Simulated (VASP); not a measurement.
# YSb (Fm-3m) in VASP: elastic constants with LDA

Aim: the elastic constants of YSb with LDA.

All numbers are computed with VASP 6.6.1; they aren't measurements. Logs are shortened: lines on timing, memory, paths and dates and some standing lists are left out, and cuts for length are marked.

### 1 Starting point

Symmetry: Fm-3m, No. 225, cubic system. The conventional cell has a = 6.069 Å, b = 6.069 Å, c = 6.069 Å, α = 90.00°, β = 90.00°, γ = 90.00°. Y (site symmetry m-3m) has 6 Sb at 3.03 Å as nearest neighbours. Sb (site symmetry m-3m) is surrounded by 6 Y at 3.03 Å.

### 2 Elastic constants, LDA

Contents of INCAR:

```
SYSTEM = YSb
ALGO = Normal ; EDIFF = 1E-8
ENCUT = 600 ; IBRION = 6
ISIF = 3 ; ISMEAR = 1
LASPH = .TRUE. ; LCHARG = .TRUE.
LREAL = .FALSE. ; LWAVE = .FALSE.
NBANDS = 15 ; NELM = 60
NFREE = 2 ; NSW = 1
POTIM = 0.015 ; PREC = Accurate
SIGMA = 0.25
```

Contents of KPOINTS:

```
k-points
0
G
  4 4 4
  0 0 0
```

Contents of POSCAR:

```
YSb
1.0
    0.0000000000      3.0346967861      3.0346967861
    3.0346967861      0.0000000000      3.0346967861
    3.0346967861      3.0346967861      0.0000000000
Y Sb
1 1
Direct
    0.5000000000      0.5000000000      0.5000000000
    0.0000000000      0.0000000000      0.0000000000
```

Potentials or basis: VASP PAW LDA potentials, release 64 (Y_sv, Sb).

Command:

```sh
$ cat potpaw_LDA.64/Y_sv/POTCAR potpaw_LDA.64/Sb/POTCAR > POTCAR
$ mpirun -np 1 vasp_std > vasp.out
```

OUTCAR:

```text
SYSTEM = YSb
   EDIFF = 1E-8
   ENCUT = 600
   IBRION = 6
   ISIF = 3
   ISMEAR = 1
   LASPH = .TRUE.
   LREAL = .FALSE.
   NELM = 60
   NFREE = 2
   NSW = 1
   POTIM = 0.015
   PREC = Accurate

 ion  position               nearest neighbor table
   1  0.500  0.500  0.500-   2 3.03   2 3.03   2 3.03   2 3.03   2 3.03   2 3.03
   2  0.000  0.000  0.000-   1 3.03   1 3.03   1 3.03   1 3.03   1 3.03   1 3.03

  LATTYP: Found a face centered cubic cell.
 ALAT       =     6.0693935722

  Lattice vectors:

 A1 = (   0.0000000000,   3.0346967861,   3.0346967861)
 A2 = (   3.0346967861,   0.0000000000,   3.0346967861)
 A3 = (   3.0346967861,   3.0346967861,   0.0000000000)

Analysis of symmetry for initial positions (statically):
=====================================================================
 Subroutine PRICEL returns:
 Original cell was already a primitive cell.

 Routine SETGRP: Setting up the symmetry group for a
 face centered cubic supercell.

 Subroutine GETGRP returns: Found 48 space group operations
 (whereof 48 operations were pure point group operations)
 out of a pool of 48 trial point group operations.

The static configuration has the point symmetry O_h .

Analysis of symmetry for dynamics (positions and initial velocities):
=====================================================================
 Subroutine PRICEL returns:
 Original cell was already a primitive cell.

 Routine SETGRP: Setting up the symmetry group for a
 face centered cubic supercell.

 Subroutine GETGRP returns: Found 48 space group operations
 (whereof 48 operations were pure point group operations)
 out of a pool of 48 trial point group operations.

The dynamic configuration has the point symmetry O_h .

 Subroutine INISYM returns: Found 48 space group operations
 (whereof 48 operations are pure point group operations),
 and found     1 'primitive' translations

----------------------------------------------------------------------------------------

[... 314 lines left out ...]
  ---------------------------------------------------
  free energy    TOTEN  =       -14.18753230 eV

  energy without entropy =      -14.19581965  energy(sigma->0) =      -14.19029475

 E-fermi :   5.1403     XC(G=0): -10.1208

 val. band max:        4.9406949888   @ k =   0.2500   0.2500   0.0000
 cond. band min:       5.5218628702   @ k =   0.0000   0.2500   0.2500
 fundamental gap:      0.5811678815
 Fermi energy:         5.1402778230

 k-point     1 :       0.0000    0.0000    0.0000
  band No.  band energies     occupation
      1     -36.9953      2.00000
      2     -17.1022      2.00000
      3     -17.1022      2.00000
      4     -17.1021      2.00000
      5      -4.6154      2.00000
      6       6.3115     -0.00000
      7       6.3115     -0.00000
      8       6.3196     -0.00000
      9       6.4865     -0.00000
     10       6.4986     -0.00000
     11       6.4986     -0.00000
     12       7.2035     -0.00000
     13       7.2081     -0.00000
     14       9.8160     -0.00000
[... 244 lines left out ...]
  FREE ENERGIE OF THE ION-ELECTRON SYSTEM (eV)
  ---------------------------------------------------
  free  energy   TOTEN  =       -14.1875323002 eV

  energy  without entropy=      -14.1958196477  energy(sigma->0) =      -14.19029475

 INTERNAL STRAIN TENSORS FROM STRAINED CELLS
 ============================================

 INTERNAL STRAIN TENSOR FOR ION    1 for displacements in x,y,z  (eV/Angst):
          X           Y           Z          XY          YZ          ZX
  --------------------------------------------------------------------------------
  x     0.00000     0.00000    -0.00000     0.00000     0.00000     0.00000
  y    -0.00000     0.00000    -0.00000     0.00000     0.00000     0.00000
  z     0.00000    -0.00000     0.00000    -0.00000    -0.00000     0.00000

 INTERNAL STRAIN TENSORS FROM DISPLACED ATOMS
 ============================================

 INTERNAL STRAIN TENSOR FOR ION    1 for displacements in x,y,z  (eV/Angst):
          X           Y           Z          XY          YZ          ZX
  --------------------------------------------------------------------------------
  x     0.00000     0.00000     0.00000     0.00000     0.00000     0.00000
  y     0.00000     0.00000     0.00000     0.00000     0.00000     0.00000
  z     0.00000     0.00000     0.00000     0.00000     0.00000     0.00000

 INTERNAL STRAIN TENSOR FOR ION    2 for displacements in x,y,z  (eV/Angst):
          X           Y           Z          XY          YZ          ZX
  --------------------------------------------------------------------------------
  x     0.00000     0.00000     0.00000     0.00000     0.00000     0.00000
  y     0.00000     0.00000     0.00000     0.00000     0.00000     0.00000
  z     0.00000     0.00000     0.00000     0.00000     0.00000     0.00000

 Eigenvectors and eigenvalues of the dynamical matrix
 ----------------------------------------------------

   1 f  =    4.771600 THz    29.980850 2PiTHz  159.163457 cm-1    19.733745 meV
             X         Y         Z           dx          dy          dz
      3.034697  3.034697  3.034697     0.760259   -0.000000    0.000000
      0.000000  0.000000  0.000000    -0.649620    0.000000    0.000000
[... 21 lines left out ...]
   6 f/i=    0.000181 THz     0.001139 2PiTHz    0.006045 cm-1     0.000749 meV
             X         Y         Z           dx          dy          dz
      3.034697  3.034697  3.034697     0.316883    0.442390    0.354799
      0.000000  0.000000  0.000000     0.370853    0.517735    0.415226

--------------------------------------------------------------------------------------------------------

 ELASTIC MODULI CONTR FROM IONIC RELAXATION (kBar)
 Direction    XX          YY          ZZ          XY          YZ          ZX
 --------------------------------------------------------------------------------
 XX           0.0000      0.0000      0.0000      0.0000      0.0000      0.0000
 YY           0.0000      0.0000      0.0000      0.0000      0.0000      0.0000
 ZZ           0.0000      0.0000      0.0000      0.0000      0.0000      0.0000
 XY           0.0000      0.0000      0.0000      0.0000      0.0000      0.0000
 YZ           0.0000      0.0000      0.0000      0.0000      0.0000      0.0000
 ZX           0.0000      0.0000      0.0000      0.0000      0.0000      0.0000
 --------------------------------------------------------------------------------

 TOTAL ELASTIC MODULI (kBar)
 Direction    XX          YY          ZZ          XY          YZ          ZX
 --------------------------------------------------------------------------------
 XX        1735.0427    212.5136    212.5136     -0.0000     -0.0000      0.0000
 YY         212.5136   1735.0427    212.5136      0.0000      0.0000      0.0000
 ZZ         212.5136    212.5136   1735.0427      0.0000      0.0000     -0.0000
 XY          -0.0000      0.0000      0.0000    207.8438      0.0000      0.0000
 YZ          -0.0000      0.0000      0.0000      0.0000    207.8438      0.0000
 ZX           0.0000      0.0000     -0.0000      0.0000      0.0000    207.8438
 --------------------------------------------------------------------------------
```

OSZICAR:

```text
N       E                     dE             d eps       ncg     rms          rms(c)
DAV:   1     0.606894493037E+02    0.60689E+02   -0.74562E+03   240   0.104E+03
DAV:   2    -0.104885994169E+02   -0.71178E+02   -0.65474E+02   324   0.222E+02
DAV:   3    -0.148795913827E+02   -0.43910E+01   -0.43456E+01   413   0.388E+01
[... 217 lines left out ...]
DAV:   3    -0.141875320824E+02    0.95041E-04   -0.23779E-04   460   0.113E-01    0.126E-02
DAV:   4    -0.141875331135E+02   -0.10311E-05   -0.26134E-05   439   0.315E-02    0.732E-03
DAV:   5    -0.141875322964E+02    0.81709E-06   -0.24498E-06   517   0.164E-02    0.177E-03
DAV:   6    -0.141875323048E+02   -0.84187E-08   -0.38143E-07   439   0.481E-03    0.107E-03
DAV:   7    -0.141875323002E+02    0.46100E-08   -0.34965E-08   481   0.193E-03
  17 F= -.14187532E+02 E0= -.14190295E+02  d E =0.828735E-02
```

It took 2.5 min on 1 thread of Intel Xeon Platinum 8488C (Sapphire Rapids), shared host; peak memory 0.2 GiB.

What came out:

```
Elastic constants C11, C12, C44                         : 174, 21, 21 GPa
Voigt bulk modulus                                      : 72 GPa
Highest phonon frequency at Γ, LO-TO splitting left out : 159 cm⁻¹
```

Phonon frequencies in cm⁻¹ (negative: imaginary):
```tsv
q point	frequencies
(0.000, 0.000, 0.000)	0 0 0 159 159 159
```

Elastic tensor in Voigt notation (GPa, in the Cartesian axes of the cell as first typed):
```
174  21  21   0   0   0
 21 174  21   0   0   0
 21  21 174   0   0   0
  0   0   0  21   0   0
  0   0   0   0  21   0
  0   0   0   0   0  21
```

Clamped-ion elastic tensor (GPa):
```
174  21  21   0   0   0
 21 174  21   0   0   0
 21  21 174   0   0   0
  0   0   0  21   0   0
  0   0   0   0  21   0
  0   0   0   0   0  21
```

Caveat: the k mesh is coarse (spacing up to 0.45 Å⁻¹), so the values aren't converged.
